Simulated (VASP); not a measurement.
# TiAs (P6_3/mmc) in VASP: notebook

The runs below take TiAs through single point, with PBEsol.

Program: VASP 6.6.1. These are calculated values, not measurements. Logs are shortened: lines on timing, memory, paths and dates and some standing lists are left out, and cuts for length are marked.

## 1. The cell of the first run

It takes space group P6_3/mmc (No. 194, hexagonal). Conventional cell: a = 3.694 Å, b = 3.694 Å, c = 6.407 Å, α = 90.00°, β = 90.00°, γ = 120.00°. Ti (site symmetry -3m) has 6 As at 2.67 Å and 2 Ti at 3.20 Å within 3.5 Å. Within 3.5 Å of As (site symmetry -6m2) lie 6 Ti at 2.67 Å.

## 2. Single point, PBEsol (strained)

INCAR reads:

```
SYSTEM = TiAs
PREC     = Accurate       ! precision mode
ENCUT    = 520            ! plane-wave cutoff, eV
EDIFF    = 1E-6           ! SCF threshold, eV
ISMEAR   = 0              ! smearing method
SIGMA    = 0.1            ! smearing width, eV
LREAL    = .False.        ! projectors in reciprocal space
LASPH    = .True.         ! aspherical terms in the spheres
NELM     = 100            ! most SCF steps
ALGO     = Normal         ! electronic algorithm
ISIF     = 2              ! what is computed and relaxed
LWAVE    = .False.        ! write WAVECAR
LCHARG   = .False.        ! write CHGCAR
GGA      = PS             ! functional
NBANDS   = 25             ! bands
```

KPOINTS reads:

```
Automatic mesh
0
Gamma
  15 15 8
  0 0 0
```

POSCAR reads:

```
TiAs
1.0
    3.6936201866      0.0000000000      0.0000000000
   -1.8468100933      3.1987689135      0.0000000000
    0.0000000000      0.0000000000      6.4070734471
Ti As
2 2
Direct
    0.0000000000      0.0000000000      0.5000000000
    0.0000000000      0.0000000000      0.0000000000
    0.6666666700      0.3333333300      0.7500000000
    0.3333333300      0.6666666700      0.2500000000
```

Potentials or basis: VASP PAW PBE potentials, release 64 (Ti_sv, As).

The run is started by

```bash
> cat potpaw_PBE.64/Ti_sv/POTCAR potpaw_PBE.64/As/POTCAR > POTCAR
> mpirun -np 1 vasp_std > vasp.out
```

OUTCAR:

```text
SYSTEM = TiAs
   PREC = Accurate
   ENCUT = 520
   EDIFF = 1E-6
   ISMEAR = 0
   LREAL = .False.
   LASPH = .True.
   NELM = 100
   ISIF = 2
   GGA = PS

 ion  position               nearest neighbor table
   1  0.000  0.000  0.500-   3 2.67   4 2.67   4 2.67   3 2.67   3 2.67   4 2.67
   2  0.000  0.000  0.000-   3 2.67   4 2.67   4 2.67   3 2.67   3 2.67   4 2.67
   3  0.667  0.333  0.750-   1 2.67   2 2.67   1 2.67   2 2.67   1 2.67   2 2.67
   4  0.333  0.667  0.250-   1 2.67   2 2.67   1 2.67   2 2.67   1 2.67   2 2.67

  LATTYP: Found a hexagonal cell.
 ALAT       =     3.6936201866
 C/A-ratio  =     1.7346324536

  Lattice vectors:

 A1 = (   3.6936201866,   0.0000000000,   0.0000000000)
 A2 = (  -1.8468100933,   3.1987689135,   0.0000000000)
 A3 = (   0.0000000000,   0.0000000000,   6.4070734471)

Analysis of symmetry for initial positions (statically):
=====================================================================
 Subroutine PRICEL returns:
 Original cell was already a primitive cell.

 Routine SETGRP: Setting up the symmetry group for a
 hexagonal supercell.

 Subroutine GETGRP returns: Found 24 space group operations
 (whereof 12 operations were pure point group operations)
 out of a pool of 24 trial point group operations.

The static configuration has the point symmetry D_3d.
 The point group associated with its full space group is D_6h.

Analysis of symmetry for dynamics (positions and initial velocities):
=====================================================================
 Subroutine PRICEL returns:
 Original cell was already a primitive cell.

 Routine SETGRP: Setting up the symmetry group for a
 hexagonal supercell.

 Subroutine GETGRP returns: Found 24 space group operations
 (whereof 12 operations were pure point group operations)
 out of a pool of 24 trial point group operations.

The dynamic configuration has the point symmetry D_3d.
 The point group associated with its full space group is D_6h.

 Subroutine INISYM returns: Found 24 space group operations
 (whereof 12 operations are pure point group operations),
 and found     1 'primitive' translations

----------------------------------------------------------------------------------------

                                     Primitive cell

[... 86 lines left out ...]
   ISTART =      0    job   : 0-new  1-cont  2-samecut
   ICHARG =      2    charge: 1-file 2-atom 10-const
   ISPIN  =      1    spin polarized calculation?
   LNONCOLLINEAR =      F non collinear calculations
   LSORBIT =      F    spin-orbit coupling
   LASPH  =      T    aspherical Exc in radial PAW
   ENCUT  =  520.0 eV  38.22 Ry    6.18 a.u.   6.87  6.87 11.91*2*pi/ulx,y,z
   NELM   =    100;   NELMIN=  2; NELMDL= -5     # of ELM steps
   EDIFF  = 0.1E-05   stopping-criterion for ELM
   LREAL  =      F    real-space projection
   EDIFFG = 0.1E-04   stopping-criterion for IOM
   NSW    =      0    number of steps for IOM
   IBRION =     -1    ionic relax: 0-MD 1-quasi-New 2-CG
   NFREE  =      0    steps in history (QN), initial steepest desc. (CG)
   ISIF   =      2    stress and relaxation
   ISYM   =      2    0-nonsym 1-usesym 2-fastsym
   POTIM  = 0.5000    time-step for ionic-motion
   TEBEG  =    0.0;   TEEND  =   0.0 temperature during run
   PSTRESS=    0.0 pullay stress
   NELECT =      34.0000    total number of electrons
   NUPDOWN=      -1.0000    fix difference up-down
   EMIN   =  10.00;   EMAX   =-10.00  energy-range for DOS
   EFERMI =   0.00;   METHOD = LEGACY
   ISMEAR =     0;   SIGMA  =   0.10  broadening in eV -4-tet -1-fermi 0-gaus
   EFERMI_NEDOS =   21; number of points for ismear=-14 and -15
   IALGO  =     38    algorithm
   IMIX   =      4    mixing-type and parameters
     AMIX     =   0.40;   BMIX     =  1.00
     AMIX_MAG =   1.60;   BMIX_MAG =  1.00
  volume/ion in A,a.u.               =      18.92       127.71
  Fermi-wavevector in a.u.,A,eV,Ry     =   1.253727  2.369200 21.386054  1.571831
  Thomas-Fermi vector in A             =   2.387566
   LORBIT       =      0    0 simple, 1 ext, 2 COOP (PROOUT), +10 PAW based schemes
   GGA     = PS    functional components
   LHFCALC =     F    Hartree Fock is set to
   AEXX    =    0.0000 exact exchange contribution
   IVDW    =     0    specifies the selected vdW correction
   LEPSILON=     F    determine dielectric tensor
   LRPA    =     F    only Hartree local field effects (RPA)
 non-spin polarized calculation
 Gauss-broadening in eV      SIGMA  =   0.10
  energy-cutoff  :      520.00
  volume of cell :       75.70
 maximum number of plane-waves:      2062
 NGX is ok and might be reduce to    28
   NGX = 13   NGY = 13   NGZ = 23

 number of electron      34.0000005 magnetization

 Free energy of the ion-electron system (eV)
  ---------------------------------------------------
  ext. energy  EPLUGINS =         0.00000000
  ---------------------------------------------------
  free energy    TOTEN  =       -30.46734093 eV

  energy without entropy =      -30.44619865  energy(sigma->0) =      -30.45676979

 E-fermi :   6.7879     XC(G=0): -10.9173

 val. band max:        6.7866614116   @ k =   0.3333   0.1333   0.3750
 cond. band min:       6.7896351495   @ k =   0.4000   0.2000   0.5000
 fundamental gap:      0.0029737380
 Fermi energy:         6.7878723896

 k-point     1 :       0.0000    0.0000    0.0000
  band No.  band energies     occupation
      1     -50.4603      2.00000
      2     -50.4472      2.00000
      3     -26.8484      2.00000
      4     -26.8484      2.00000
      5     -26.8327      2.00000
      6     -26.8327      2.00000
[... 661 lines left out ...]
     24       9.6977      0.00000
     25       9.9258      0.00000

 [... further k-points ...]
[... 5 lines left out ...]
  --------------------------------------------------------------------------------------
  -------------------------------------------------------------------------------------
  Total       -4.5053017     -4.5053017     -6.2374959      0.0000000      0.0000000      0.0000000
  in kB      -95.3541634    -95.3541634   -132.0158429      0.0000000      0.0000000      0.0000000
  external PRESSURE =    -107.5747232 kB  Pullay stress =       0.0000000 kB

 VOLUME and BASIS-vectors are now :
 -----------------------------------------------------------------------------
  energy-cutoff  :      520.00
  volume of cell :       75.70
      direct lattice vectors                 reciprocal lattice vectors
     3.693620187  0.000000000  0.000000000     0.270737095  0.156310135  0.000000000
    -1.846810093  3.198768913  0.000000000     0.000000000  0.312620270  0.000000000
     0.000000000  0.000000000  6.407073447     0.000000000  0.000000000  0.156077499

 POSITION                                       TOTAL-FORCE (eV/Angst)
 -----------------------------------------------------------------------------------
      0.00000      0.00000      3.20354         0.000000      0.000000      0.000000
      0.00000      0.00000      0.00000         0.000000      0.000000      0.000000
      1.84681      1.06626      4.80531         0.000000      0.000000      0.000000
     -0.00000      2.13251      1.60177        -0.000000     -0.000000     -0.000000
 -----------------------------------------------------------------------------------
    total drift:                               -0.000000      0.000000      0.000000

  FREE ENERGIE OF THE ION-ELECTRON SYSTEM (eV)
  ---------------------------------------------------
  free  energy   TOTEN  =       -30.4673409283 eV

  energy  without entropy=      -30.4461986534  energy(sigma->0) =      -30.45676979
```

stdout:

```text
POSCAR found type information on POSCAR TiAs
 POSCAR found :  2 types and       4 ions
 scaLAPACK will be used
 -----------------------------------------------------------------------------
|                                                                             |
|                                                                             |
|     You enforced a specific xc type in the INCAR file but a different       |
|     I HOPE YOU KNOW WHAT YOU ARE DOING!                                     |
|                                                                             |
 -----------------------------------------------------------------------------

 LDA part: xc-table for (Slater+PW92), standard interpolation
 POSCAR, INCAR and KPOINTS ok, starting setup
 FFT: planning ... GRIDC
 FFT: planning ... GRID_SOFT
 FFT: planning ... GRID
 WAVECAR not read
 entering main loop
```

Run time: 3.4 min. Hardware: 1 thread of Intel Xeon Platinum 8375C at 2.90GHz (Ice Lake), shared host; peak memory 0.34 GiB.

Results:

```
Free energy            : -30.4673 eV
Pressure               : -10.8 GPa
Band gap on the k mesh : zero (bands 17 and 18 overlap by 0.96 eV)
```

Stress tensor (GPa, compression positive):
```
 -9.54   0.00   0.00
  0.00  -9.54   0.00
  0.00   0.00 -13.20
```

Levels at points of the mesh, in eV from the Fermi level:
```csv
k point,band 14,band 15,band 16,band 17,band 18,band 19,band 20,band 21
"(0.00, 0.00, 0.00)",-1.19,-0.03,-0.03,-0.02,-0.02,0.28,0.95,0.95
"(0.00, 0.00, 0.50)",-1.64,-1.64,-1.64,0.43,0.43,0.43,0.43,0.87
```

Caveat: the cell differs from its parent crystal (strained); the PAW data sets were made with another functional, which shifts forces and pressure a little.

(Continued in part 2 of 2.)
